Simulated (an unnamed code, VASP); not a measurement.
# TlI: VASP beside the unnamed code

Wanted: the spread between two codes on one cell, functional and k mesh. The cell is taken from a series of runs on this material, whose earlier steps may have relaxed, scaled, displaced or heated it; both programs get it as it stands.

Calculated with the unnamed code; plane waves, with VASP 6.6.1 beside it; single point at PBE.

## Step 1: Starting point

It takes space group Pm-3m (No. 221, cubic). Conventional cell: a = 4.198 Å, b = 4.198 Å, c = 4.198 Å, α = 90.00°, β = 90.00°, γ = 90.00°. Nearest to Tl lie 8 I at 3.64 Å. I has 8 Tl at 3.64 Å nearest. Farther neighbours and most contacts between anions are not listed.

As a file:

```xyz
2
Lattice="4.1980 0.0000 0.0000 0.0000 4.1980 0.0000 0.0000 0.0000 4.1980" Properties=species:S:1:pos:R:3 pbc="T T T"
Tl    0.0000    0.0000    0.0000
I     2.0990    2.0990    2.0990
```

## Step 2: VASP: single point, PBE

With cell and atoms fixed, the geometry can't cause a difference; cores, projectors, grids and the points listed under the comparison can.

Lines of VASP's logs that name or quote its potential files are left out.

Input file INCAR:

```
SYSTEM = TlI
PREC = Accurate
ENCUT = 400
EDIFF = 1E-06
NELM = 100
ISMEAR = -1
SIGMA = 0.02
LREAL = .FALSE.
ALGO = Normal
GGA = PE
NBANDS = 16
LORBIT = 11
LWAVE = .FALSE.
LCHARG = .FALSE.
KPAR = 2
ISIF = 2
```

Input file POSCAR:

```
TlI
1.0
    4.1980000000      0.0000000000      0.0000000000
    0.0000000000      4.1980000000      0.0000000000
    0.0000000000      0.0000000000      4.1980000000
Tl I
1 1
Direct
    0.0000000000      0.0000000000      0.0000000000
    0.5000000000      0.5000000000      0.5000000000
```

Input file KPOINTS:

```
Automatic mesh
0
Gamma
6 6 6
0 0 0
```

PAW data sets: Tl_d and I (PBE family, release 64).

The run is started by

```
> mpirun -np 2 vasp_std
```

Numbers of over 12 decimals in the logs are rounded to 6 here.

Log:

```text
[banner, memory and clock lines left out]
running    2 mpi-ranks, on    1 nodes
 distrk:  each k-point on    1 cores,    2 groups
 distr:  one band on    1 cores,    1 groups

 POSCAR found type information on POSCAR TlI
 POSCAR found :  2 types and       2 ions
 LDA part: xc-table for (Slater+PW92), standard interpolation
 POSCAR, INCAR and KPOINTS ok, starting setup
 FFT: planning ... GRIDC
 FFT: planning ... GRID_SOFT
 FFT: planning ... GRID
 WAVECAR not read
 entering main loop
       N       E                     dE             d eps       ncg     rms          rms(c)
DAV:   1     0.740211162972E+02    0.74021E+02   -0.81075E+03   672   0.846E+02
DAV:   2    -0.279045263229E+01   -0.76812E+02   -0.74503E+02   808   0.187E+02
DAV:   3    -0.511524283643E+01   -0.23248E+01   -0.23221E+01   784   0.296E+01
DAV:   4    -0.514401077526E+01   -0.28768E-01   -0.28767E-01   928   0.354E+00
DAV:   5    -0.514428251937E+01   -0.27174E-03   -0.27174E-03   816   0.250E-01    0.254E+00
DAV:   6    -0.500840165933E+01    0.13588E+00   -0.19612E-01   664   0.224E+00    0.165E+00
DAV:   7    -0.498923145953E+01    0.19170E-01   -0.10899E-01   696   0.150E+00    0.839E-01
DAV:   8    -0.499047841454E+01   -0.12470E-02   -0.13347E-02   712   0.783E-01    0.153E-01
DAV:   9    -0.499024206628E+01    0.23635E-03   -0.12100E-03   720   0.242E-01    0.408E-02
DAV:  10    -0.499031123113E+01   -0.69165E-04   -0.14120E-04   768   0.628E-02    0.198E-02
DAV:  11    -0.499033109811E+01   -0.19867E-04   -0.29236E-05   712   0.375E-02    0.132E-02
DAV:  12    -0.499033051553E+01    0.58258E-06   -0.24687E-06   752   0.810E-03
   1 F= -.49903305E+01 E0= -.49903305E+01  d E =-.162905E-11
```

Parts of OUTCAR (step 2):

```text
ion  position               nearest neighbor table
   1  0.000  0.000  0.000-   2 3.64   2 3.64   2 3.64   2 3.64   2 3.64   2 3.64   2 3.64   2 3.64

  LATTYP: Found a simple cubic cell.
 ALAT       =     4.1980000000

 Subroutine GETGRP returns: Found 48 space group operations
 (whereof 48 operations were pure point group operations)

The static configuration has the point symmetry O_h .

 Found     20 irreducible k-points:

   k-points           NKPTS =     20   k-points in BZ     NKDIM =     20   number of bands    NBANDS=     16

   dimension x,y,z NGX =    28 NGY =   28 NGZ =   28
   dimension x,y,z NGXF=    56 NGYF=   56 NGZF=   56

   ENCUT  =  400.0 eV  29.40 Ry    5.42 a.u.   6.85  6.85  6.85*2*pi/ulx,y,z

   NELECT =      20.0000    total number of electrons

 k-points in reciprocal lattice and weights: Automatic mesh
   0.00000000  0.00000000  0.00000000       0.005
   0.16666667  0.00000000  0.00000000       0.028
   0.33333333  0.00000000  0.00000000       0.028
   0.50000000  0.00000000  0.00000000       0.014
   0.16666667  0.16666667  0.00000000       0.056
   0.33333333  0.16666667  0.00000000       0.111
   0.50000000  0.16666667  0.00000000       0.056
   0.33333333  0.33333333  0.00000000       0.056
   0.50000000  0.33333333  0.00000000       0.056
[...]
0.50000000  0.50000000  0.33333333       0.028
   0.50000000  0.50000000  0.50000000       0.005

 average (electrostatic) potential at core
       1 -85.0619       2 -91.3270

 E-fermi :   3.8843

 k-point     1 :       0.0000    0.0000    0.0000
  band No.  band energies     occupation
    ...
      6      -6.7889      2.00000
      7      -1.0730      2.00000
      8       2.4063      2.00000
      9       2.4063      2.00000
     10       2.4063      2.00000
     11       9.1734      0.00000
     12       9.1734      0.00000
     13       9.8823      0.00000
     14       9.8823      0.00000
     15       9.8823      0.00000
    ...

 k-point     2 :       0.1667    0.0000    0.0000
  band No.  band energies     occupation
    ...
      6      -6.7881      2.00000
      7      -1.3543      2.00000
      8       2.4806      2.00000
      9       2.5398      2.00000
     10       2.5398      2.00000
     11       8.1512      0.00000
     12       9.3321      0.00000
     13       9.4187      0.00000
     14       9.4187      0.00000
     15      10.5537      0.00000
    ...

 k-point     3 :       0.3333    0.0000    0.0000
  band No.  band energies     occupation
    ...
      6      -6.7865      2.00000
      7      -1.9178      2.00000
      8       2.8416      2.00000
      9       2.8416      2.00000
     10       2.8818      2.00000
     11       6.2932      0.00000
     12       8.5402      0.00000
     13       8.5402      0.00000
     14       9.7575      0.00000
     15      12.9331      0.00000
    ...

  Total        0.5385452      0.5385452      0.5385452      0.0000000      0.0000000      0.0000000
  in kB       11.6628694     11.6628694     11.6628694      0.0000000      0.0000000      0.0000000
  external PRESSURE =      11.6628694 kB  Pullay stress =       0.0000000 kB

  energy-cutoff  :      400.00
  volume of cell :       73.98
      direct lattice vectors                 reciprocal lattice vectors
     4.198000000  0.000000000  0.000000000     0.238208671  0.000000000  0.000000000
     0.000000000  4.198000000  0.000000000     0.000000000  0.238208671  0.000000000
     0.000000000  0.000000000  4.198000000     0.000000000  0.000000000  0.238208671

 POSITION                                       TOTAL-FORCE (eV/Angst)
 -----------------------------------------------------------------------------------
      0.00000      0.00000      0.00000         0.000000      0.000000      0.000000
      2.09900      2.09900      2.09900         0.000000      0.000000      0.000000
 -----------------------------------------------------------------------------------
    total drift:                               -0.000000      0.000000      0.000000

  FREE ENERGIE OF THE ION-ELECTRON SYSTEM (eV)
  ---------------------------------------------------
  free  energy   TOTEN  =        -4.9903305155 eV

  energy  without entropy=       -4.9903305155  energy(sigma->0) =       -4.99033052

 total charge
# of ion       s       p       d       tot
------------------------------------------
    1        1.303   0.145   9.662  11.110
    2        1.512   2.780   0.008   4.301
--------------------------------------------------
tot          2.815   2.925   9.671  15.411

[... 3 further parts left out ...]
```

The run ends at a pressure of 1.17 GPa.

## Step 3: unnamed code: single point, PBE

The unnamed code runs on its default PAW (the set named soft_2) files.

The same cell, functional, mesh and smearing now go to the unnamed code, which takes its cutoff from its data sets.

Input file input.yaml:

```yaml
crystal:
  lattice:
    - [4.198, 0.0, 0.0]
    - [0.0, 4.198, 0.0]
    - [0.0, 0.0, 4.198]
  atoms:
    - { symbol: Tl, position: [0.0, 0.0, 0.0] }
    - { symbol: I, position: [0.5, 0.5, 0.5] }
kpoints:
  mp_grid: { grid: [6, 6, 6] }
scf:
  occupations: { method: fermi_dirac, width: 0.02 }
hamiltonian:
  xc: pbe
output:
  forces: true
  stress: true
  efg: { quadrupole_moments_barn: { I: -0.68822 } }
  write_density: true
  write_potential: true
  elf: true
  volumetric_format: npy
```

The run is started by

```
> dft run input.yaml --threads 2 --pin off --max-ram 4096MiB --backend cpu --events-out ev --progress --plain --runs-dir out
```

Log:

```text
I, Tl: output.efg is read without spin–orbit coupling, which moves field gradients at and beside such atoms by some per cent and up to a factor of two; PAW files take it under magnetization.noncollinear and magnetization.spin_orbit
Engine: dft, x86_64-unknown-linux-gnu
Pseudopotentials: kind: paw
Pseudopotential: Tl, paw, valence charge 13, recommended cutoff 420 eV (normal), Tl.paw
Pseudopotential: I, paw, valence charge 17, recommended cutoff 420 eV (normal), I.paw
Functional definition: PBE
  parameter kappa = 0.804
  parameter beta = 0.066725
  exchange = pbe_x(kappa = kappa, mu = beta*pi^2/3)
  correlation = pbe_c(beta = beta)
Crystal: 2 atoms, lattice volume = 73.982 Å³
Basis set: ecut = 420 eV, 1419 PW (Γ), exchange–correlation on 60×60×60 points (8 copies of the dense FFT grid, shifted against one another)
Bands: 19, of which v1, the nominal top of the filled ones, is band 15 counted from 1 (14 counted from 0)
Symmetry: 48 space group operations
Space group: Pm-3m (ITA 221), of the structure as read, at distance tolerance 4.2e-5 Å
k-points: 20 of 216
Non-local potential: Tl, projectors of the file, l = 0: 2, l = 1: 2, l = 2: 2, l = 3: 1
Non-local potential: I, projectors of the file, l = 0: 2, l = 1: 2, l = 2: 2, l = 3: 2
PAW form: soft (Blöchl's): semilocal exchange-correlation on the pseudo side does not see the compensation charge
PAW one-centre angular grid: Tl, 590 points (default); XC on 64 Gauss nodes
PAW one-centre angular grid: I, 590 points (default); XC on 64 Gauss nodes
Initial density: superposition of atomic densities (neutral atoms: chi_scale 0, normalization atom), corrected by the library's trained network
Initial wavefunctions: pseudopotential atomic-orbital guess
Functional: x = pbe(κ = 0.804, μ = 0.219515), c = pbe(β = 0.066725)
SCF iter   1: F=—  HF=-18958.306001 eV  |F-HF|=—  |Δ(HF+E_count)|=         —  Δρ=6.07e-4  dr2=4.41e-4  ethr=1.77e-3  ⟨swp⟩=7.4  Hψ=2076  notcnv=0
preconditioner: auto → Resta (q_TF=auto, 2.347 Å⁻¹)  ε∞=3.5  [insulator: Δε(μ)=1.600 eV  Ē_g=12.238 eV  σ=0.020 eV  W_gap=1.00  n_scr=18 (ndim 8)  ℏωp=19.3 eV  f_vac=0.000  D(μ)=0.00/eV (n_scr^D=0)  ε∞_Penn≈3.5]
SCF iter   2: F=—  HF=-18958.304638 eV  |F-HF|=—  |Δ(HF+E_count)|=   1.36e-3  Δρ=3.94e-4  dr2=1.87e-4  ethr=1.47e-6  ⟨swp⟩=3.0  Hψ=981  notcnv=0
SCF iter   3: F=—  HF=-18958.304646 eV  |F-HF|=—  |Δ(HF+E_count)|=   8.01e-6  Δρ=1.61e-4  dr2=1.88e-5  ethr=6.22e-7  ⟨swp⟩=3.0  Hψ=676  notcnv=0
SCF iter   4: F=—  HF=-18958.304675 eV  |F-HF|=—  |Δ(HF+E_count)|=   2.93e-5  Δρ=5.19e-5  dr2=1.83e-6  ethr=6.28e-8  ⟨swp⟩=2.0  Hψ=580  notcnv=0
SCF iter   5: F=—  HF=-18958.304677 eV  |F-HF|=—  |Δ(HF+E_count)|=   1.72e-6  Δρ=1.40e-5  dr2=1.43e-7  ethr=6.10e-9  ⟨swp⟩=2.0  Hψ=680  notcnv=0
SCF iter   6: F=-18958.304677 eV  HF=-18958.304677 eV  |F-HF|=1.26e-9  |Δ(HF+E_count)|=   1.94e-8  Δρ=2.13e-6  dr2=2.66e-9  ethr=3.33e-10  ⟨swp⟩=9.9  Hψ=2743  notcnv=0
SCF 1 converged in 6 iterations: F = -18958.304677 eV  dr2 = 2.66e-9
  greatest PAW one-centre occupation: 0.999 electrons in one spin orbital (limit 2), on the I atom at site 1 (counted from 0), in its partial waves of l = 2
SCF converged after 6 iterations
Free energy (F): -18958.304677 eV
Harris-Foulkes:  -18958.304677 eV  (|F-HF|=1.26e-9)
Internal energy: -18958.304677 eV  (E = F + TS)
E sigma→0 (E₀):  -18958.304677 eV
Fermi energy:    7.056309 eV
--- Per-component energies (eV) ---
  E_band       = -392.100984
  E_kinetic    = 520.289963
  E_local      = -2880.386783  (includes V_loc(G=0)·N_el)
  E_nonlocal   = 226.939560
  E_hartree    = 1348.764712
  E_xc         = -359.202425
  E_vxc        = -270.844902  (∫ρ·V_xc dr)
  E_paw        = -14978.106583  (= ΣΔE_a)
  E_vpaw       = -685.625676  (= ΣTr[D̂ρ^β])
  E_aug_tail   = 0.000029  (compensation charges beyond the density's cutoff)
  E_ewald      = -2836.603149
  E_smearing   = -0.000000  (= −TS)
  E_closure    = 0.000000  (closes the sum)
  Σ components = -18958.304677   (vs F -18958.304677, Δ=0.00e0)
--- Forces (eV/Å), atoms counted from 1 ---
  atom   1  Tl    -0.00000000    -0.00000000     0.00000000
  atom   2  I      0.00000000    -0.00000000     0.00000000
  max |Σ_I F_I| component: 6.51e-29 eV/Å
--- Stress (GPa, compression-positive) ---
        1.210501       0.000000       0.000000
        0.000000       1.210501       0.000000
        0.000000       0.000000       1.210501
  P = ⅓ Tr σ = 1.2105 GPa (12.105 kbar)
--- PAW observables at the nuclei: V_zz in 10²¹ V/m², potentials from the cell's mean, atoms counted from 1 ---
  atom   1  Tl V_zz =    +0.000000   η = 0.0000   by run symmetry: forbidden
            electrostatic potential = -17130.534129 V   contact ρ = none
  atom   2  I  V_zz =    +0.000000   η = 0.0000   by run symmetry: forbidden   C_q = -0.0000 MHz
            electrostatic potential = -8889.650039 V   contact ρ = none
--- Band table (eV; the first three rows and the last of 20) ---
  k-point 0: bands = [... 11 lower, 1.7654, 5.2346, 5.2346, 5.2346, 12.0141, 12.0141, 12.7123, 12.7123]
  k-point 1: bands = [... 11 lower, 1.4832, 5.3103, 5.3681, 5.3681, 10.9832, 12.1741, 12.2514, 12.2514]
  k-point 2: bands = [... 11 lower, 0.9183, 5.6696, 5.6696, 5.7140, 9.1244, 11.3744, 11.3744, 12.6046]
  k-point 19: bands = [... 11 lower, 2.8106, 4.4477, 4.4477, 4.4477, 7.8548, 7.8548, 7.8548, 18.9522]
```

The job ended after 2.5 s (2 threads of Intel Xeon Platinum 8488C (Sapphire Rapids), shared host; peak memory 0.48 GiB).

The column dr2 measures how far the density is from self-consistency, as an energy; F and HF (Harris–Foulkes) agree once it is small.

The run ends at a pressure of 1.21 GPa.

## Step 4: Comparison

Known differences besides the potentials themselves: the data sets hold 30 valence electrons in the unnamed code (default PAW (the set named soft_2) files) and 20 in VASP; the cutoff is 420 eV in the unnamed code and 400 eV in VASP; VASP leaves aspherical gradient terms in its spheres out (LASPH is not set), the unnamed code keeps them. Total energies have different zeros and are not compared.

The two programs side by side:

| quantity | unnamed code | VASP | difference |
| --- | --- | --- | --- |
| pressure (GPa) | 1.21 | 1.17 | +0.04 |
| gap on the k mesh (eV) | 1.617 | 1.618 | -0.001 |

A gap on the mesh is an upper bound, since the band edges may lie between its points; neither run holds spin-orbit coupling, which can move the band edges of a compound of Tl.

## Step 5: Outcome

| Property | Result |
| --- | --- |
| difference in gap on the k mesh (single point, PBE) | -0.0010 eV |

The difference in gap on the k mesh is -0.0010 eV (single point, PBE), within the 0.08 eV picked in this series as the mark of a large difference. How closely two codes agree says nothing of how well the functional describes the real material.

[Lines on the potential files, build, host, timing and source positions are cut from VASP's logs without a mark.]

[Logs are printed without paths, hosts, clocks, repeated set-up lines and the standing remarks that a program may print on its own settings, such as how far it seeks lower states.]

[Hosts, paths, dates, database ids (printed as entryN), source tags and the programs' standing remarks are cut or masked in the printed files.]
